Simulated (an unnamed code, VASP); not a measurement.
Si in VASP and in the unnamed code

```
Si
1.0
     3.95675    0.00000    0.00000
    -1.97837    3.42664    0.00000
     0.00000    0.00000    6.02929
Si
4
Direct
  0.33333 0.66667 0.08650
  0.66667 0.33333 0.58650
  0.33333 0.66667 0.41350
  0.66667 0.33333 0.91350
```

Alike in both runs: task single point; functional PBE; k mesh 12 × 12 × 6; occupations gaussian, width 0.05 eV; no spin polarisation.

```csv
,VASP,unnamed code
version,VASP 6.6.1,unnamed code
potentials or method,"VASP PAW PBE potentials, release 64 (Si), cutoff 520 eV","scalar-relativistic, plane waves, PAW"
valence electrons in the cell,16,16
```

The unnamed code gave:

- gap on the k mesh at the Fermi level (eV): none
- pressure (GPa): 10.0
- traceless stress, the component that is largest in VASP (GPa): 38.79
- rms of the force components (eV/Å): 4.720

Estimate VASP's values.

gap on the k mesh at the Fermi level (eV): none; pressure (GPa): 9.8; traceless stress, the component that is largest in VASP (GPa): 38.56; rms of the force components (eV/Å): 4.689.

Atom by atom the forces differ by 0.031 eV/Å (rms over components). A gap of «none» marks a metal or a gap that the smearing closes.

Run times:

|  | VASP | unnamed code |
| --- | --- | --- |
| wall time | not given | 4 s |
| run on | 1 core | 2 threads |
| processor | Intel Xeon 8259CL | Arm Neoverse N1 |
| launch command | `mpirun -np 1 vasp_std > vasp.out` | `dft run input.yaml --threads 2 --pin off --max-ram 4096MiB --backend cpu --events-out ev --progress --plain --runs-dir out` |

Each run was timed once on a host shared with other jobs, which can slow it. A run may also have computed things that aren't shown. The unnamed code was a development build. These times show the scale of the cost.
